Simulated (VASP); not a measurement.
# HfTeSe (HfTeSe monolayer) in VASP: single point with PBE

Aim: the single point of HfTeSe (HfTeSe monolayer) with PBE.

Program: VASP 6.6.1. These are calculated values, not measurements. Logs are shortened: lines on timing, memory, paths and dates and some standing lists are left out, and cuts for length are marked.

## Step 1: The cell of the first run

The cell holds a slab with vacuum, 3 atoms: a = 3.884 Å, b = 3.884 Å, c = 18.271 Å, α = 90.00°, β = 90.00°, γ = 120.00°.

## Step 2: Single point, PBE

The input, INCAR:

```
ALGO     = Normal         # electronic algorithm
EDIFF    = 1E-6           # SCF threshold, eV
ENCUT    = 400            # plane-wave cutoff, eV
GGA      = PE             # functional
GGA_COMPAT= False        
ISIF     = 2              # what is computed and relaxed
ISMEAR   = -1             # smearing method
LASPH    = True           # aspherical terms in the spheres
LCHARG   = False          # write CHGCAR
LREAL    = False          # projectors in reciprocal space
LWAVE    = False          # write WAVECAR
NBANDS   = 18             # bands
NELM     = 120            # most SCF steps
NELMDL   = -8           
PREC     = Accurate       # precision mode
SIGMA    = 0.05           # smearing width, eV
```

The input, KPOINTS:

```
k-points
0
Gamma
  8 8 1
```

The input, POSCAR:

```
HfTeSe
1.0
    3.8840129109      0.0000000000      0.0000000000
   -1.9420064555      3.3636538495      0.0000000000
    0.0000000000      0.0000000000     18.2710317100
Hf Te Se
1 1 1
Direct
    0.0079320000      0.0095140000      0.4885840000
    0.6619690000      0.3281280000      0.5912130000
    0.3468640000      0.6808080000      0.4109840000
```

Potentials or basis: VASP PAW PBE potentials, release 64 (Hf_pv, Te, Se).

On the command line:

```bash
$ cat potpaw_PBE.64/Hf_pv/POTCAR potpaw_PBE.64/Te/POTCAR potpaw_PBE.64/Se/POTCAR > POTCAR
$ mpirun -np 1 vasp_std > vasp.out
```

OUTCAR:

```text
EDIFF = 1E-6
   ENCUT = 400
   GGA = PE
   ISIF = 2
   ISMEAR = -1
   LASPH = True
   LREAL = False
   NELM = 120
   NELMDL = -8
   PREC = Accurate

 ion  position               nearest neighbor table
   1  0.008  0.010  0.489-   3 2.64   3 2.66   3 2.67   2 2.89   2 2.92   2 2.96
   2  0.662  0.328  0.591-   1 2.89   1 2.92   1 2.96
   3  0.347  0.681  0.411-   1 2.64   1 2.66   1 2.67

  LATTYP: Found a hexagonal cell.
 ALAT       =     3.8840129109
 C/A-ratio  =     4.7041634848

  Lattice vectors:

 A1 = (   3.8840129109,   0.0000000000,   0.0000000000)
 A2 = (  -1.9420064555,   3.3636538495,   0.0000000000)
 A3 = (   0.0000000000,   0.0000000000,  18.2710317100)

Analysis of symmetry for initial positions (statically):
=====================================================================
 Subroutine PRICEL returns:
 Original cell was already a primitive cell.

 Routine SETGRP: Setting up the symmetry group for a
 hexagonal supercell.

 Subroutine GETGRP returns: Found  1 space group operations
 (whereof  1 operations were pure point group operations)
 out of a pool of 24 trial point group operations.

The static configuration has the point symmetry C_1 .

Analysis of symmetry for dynamics (positions and initial velocities):
=====================================================================
 Subroutine PRICEL returns:
 Original cell was already a primitive cell.

 Routine SETGRP: Setting up the symmetry group for a
 hexagonal supercell.

 Subroutine GETGRP returns: Found  1 space group operations
 (whereof  1 operations were pure point group operations)
 out of a pool of 24 trial point group operations.

The dynamic configuration has the point symmetry C_1 .

 Subroutine INISYM returns: Found  1 space group operations
 (whereof  1 operations are pure point group operations),
 and found     1 'primitive' translations

----------------------------------------------------------------------------------------

                                     Primitive cell

  volume of cell :     238.7014

  direct lattice vectors                    reciprocal lattice vectors
     3.884012911  0.000000000  0.000000000     0.257465674  0.148647876  0.000000000
[... 84 lines left out ...]
   LSORBIT =      F    spin-orbit coupling
   LASPH  =      T    aspherical Exc in radial PAW
   ENCUT  =  400.0 eV  29.40 Ry    5.42 a.u.   6.33  6.33 29.80*2*pi/ulx,y,z
   NELM   =    120;   NELMIN=  2; NELMDL= -8     # of ELM steps
   EDIFF  = 0.1E-05   stopping-criterion for ELM
   LREAL  =      F    real-space projection
   EDIFFG = 0.1E-04   stopping-criterion for IOM
   NSW    =      0    number of steps for IOM
   IBRION =     -1    ionic relax: 0-MD 1-quasi-New 2-CG
   NFREE  =      0    steps in history (QN), initial steepest desc. (CG)
   ISIF   =      2    stress and relaxation
   ISYM   =      2    0-nonsym 1-usesym 2-fastsym
   POTIM  = 0.5000    time-step for ionic-motion
   TEBEG  =    0.0;   TEEND  =   0.0 temperature during run
   PSTRESS=    0.0 pullay stress
   NELECT =      22.0000    total number of electrons
   NUPDOWN=      -1.0000    fix difference up-down
   EMIN   =  10.00;   EMAX   =-10.00  energy-range for DOS
   EFERMI =   0.00;   METHOD = LEGACY
   ISMEAR =    -1;   SIGMA  =   0.05  broadening in eV -4-tet -1-fermi 0-gaus
   EFERMI_NEDOS =   21; number of points for ismear=-14 and -15
   IALGO  =     38    algorithm
   IMIX   =      4    mixing-type and parameters
     AMIX     =   0.40;   BMIX     =  1.00
     AMIX_MAG =   1.60;   BMIX_MAG =  1.00
  volume/ion in A,a.u.               =      79.57       536.95
  Fermi-wavevector in a.u.,A,eV,Ry     =   0.739487  1.397428  7.440230  0.546841
  Thomas-Fermi vector in A             =   1.833662
   LORBIT       =      0    0 simple, 1 ext, 2 COOP (PROOUT), +10 PAW based schemes
   GGA     = PE    functional components
   LHFCALC =     F    Hartree Fock is set to
   AEXX    =    0.0000 exact exchange contribution
   IVDW    =     0    specifies the selected vdW correction
   LEPSILON=     F    determine dielectric tensor
   LRPA    =     F    only Hartree local field effects (RPA)
 non-spin polarized calculation
  energy-cutoff  :      400.00
  volume of cell :      238.70
 maximum number of plane-waves:      4367
 NGX is ok and might be reduce to    28
   NGX = 13   NGY = 13   NGZ = 59

 number of electron      22.0000002 magnetization

 Free energy of the ion-electron system (eV)
  ---------------------------------------------------
  ext. energy  EPLUGINS =         0.00000000
  ---------------------------------------------------
  free energy    TOTEN  =       -19.79127724 eV

  energy without entropy =      -19.78364582  energy(sigma->0) =      -19.78746153

 E-fermi :  -1.3895     XC(G=0):  -3.9028

 val. band max:       -1.8651297728   @ k =   0.1250   0.0000   0.0000
 cond. band min:      -1.3671896820   @ k =   0.5000   0.0000   0.0000
 fundamental gap:      0.4979400908
 Fermi energy:        -1.3894719697

 k-point     1 :       0.0000    0.0000    0.0000
  band No.  band energies     occupation
      1     -33.2235      2.00000
      2     -33.2128      2.00000
      3     -33.2051      2.00000
      4     -15.0940      2.00000
      5     -12.7963      2.00000
      6      -6.2377      2.00000
[... 481 lines left out ...]
      5     -11.9228      2.00000
      6      -6.5657      2.00000
[... 10 lines left out ...]
     17       3.6735      0.00000
     18       4.1085      0.00000

 [... further k-points ...]

------------------------ aborting loop because EDIFF is reached ----------------------------------------

  FORCE on cell =-STRESS in cart. coord.  units (eV):
  Direction    XX          YY          ZZ          XY          YZ          ZX
  --------------------------------------------------------------------------------------
  -------------------------------------------------------------------------------------
  Total        0.1783522     -0.1887329      0.3446316      0.1053110      0.4913701      0.2845152
  in kB        1.1971102     -1.2667854      2.3131864      0.7068536      3.2981036      1.9096817
  external PRESSURE =       0.7478371 kB  Pullay stress =       0.0000000 kB

 VOLUME and BASIS-vectors are now :
 -----------------------------------------------------------------------------
  energy-cutoff  :      400.00
  volume of cell :      238.70
      direct lattice vectors                 reciprocal lattice vectors
     3.884012911  0.000000000  0.000000000     0.257465674  0.148647876  0.000000000
    -1.942006456  3.363653849  0.000000000     0.000000000  0.297295752  0.000000000
     0.000000000  0.000000000 18.271031710     0.000000000  0.000000000  0.054731447

 POSITION                                       TOTAL-FORCE (eV/Angst)
 -----------------------------------------------------------------------------------
      0.01233      0.03200      8.92693         0.020639      0.008607      0.459487
      1.93387      1.10371     10.80207         0.077514      0.145476     -0.086317
      0.02509      2.29000      7.50910        -0.098153     -0.154084     -0.373170
 -----------------------------------------------------------------------------------
    total drift:                                0.000012     -0.000026     -0.000397

  FREE ENERGIE OF THE ION-ELECTRON SYSTEM (eV)
  ---------------------------------------------------
  free  energy   TOTEN  =       -19.7912772402 eV

  energy  without entropy=      -19.7836458240  energy(sigma->0) =      -19.78746153
```

OSZICAR:

```text
N       E                     dE             d eps       ncg     rms          rms(c)
DAV:   1     0.821608927275E+02    0.82161E+02   -0.85389E+03  1504   0.743E+02
DAV:   2    -0.132541975383E+02   -0.95415E+02   -0.93531E+02  1638   0.153E+02
DAV:   3    -0.208801806051E+02   -0.76260E+01   -0.75864E+01  1724   0.417E+01
[... 18 lines left out ...]
DAV:  22    -0.197912489777E+02   -0.30584E-04   -0.84294E-07  1214   0.271E-03    0.135E-03
DAV:  23    -0.197912652841E+02   -0.16306E-04   -0.54996E-07  1332   0.203E-03    0.878E-04
DAV:  24    -0.197912736973E+02   -0.84132E-05   -0.36330E-07  1284   0.151E-03    0.119E-03
DAV:  25    -0.197912765929E+02   -0.28956E-05   -0.11534E-07  1320   0.838E-04    0.533E-04
DAV:  26    -0.197912772402E+02   -0.64724E-06   -0.26083E-08  1222   0.412E-04
   1 F= -.19791277E+02 E0= -.19787462E+02  d E =-.763142E-02
```

stdout:

```text
POSCAR found type information on POSCAR HfTeSe
 POSCAR found :  3 types and       3 ions
 scaLAPACK will be used
 LDA part: xc-table for (Slater+PW92), standard interpolation
 POSCAR, INCAR and KPOINTS ok, starting setup
 FFT: planning ... GRIDC
 FFT: planning ... GRID_SOFT
 FFT: planning ... GRID
 WAVECAR not read
 entering main loop
```

Run time: 3.7 min. Hardware: 1 thread of AMD EPYC 7R43 (Zen 3), shared host; peak memory 0.33 GiB.

What came out:

```
Free energy            : -19.7913 eV
Largest force          : 0.460 eV/Å
Band gap on the k mesh : zero (band 11 reaches -1.29 eV, above the bottom of band 12 at -1.37 eV)
```

Forces in eV/Å, atoms in the order of the input:
```
Hf   0.021  0.009  0.459
Te   0.078  0.145 -0.086
Se  -0.098 -0.154 -0.373
```

Caveat: spin-orbit coupling is left out, which moves the levels of the heavy elements.
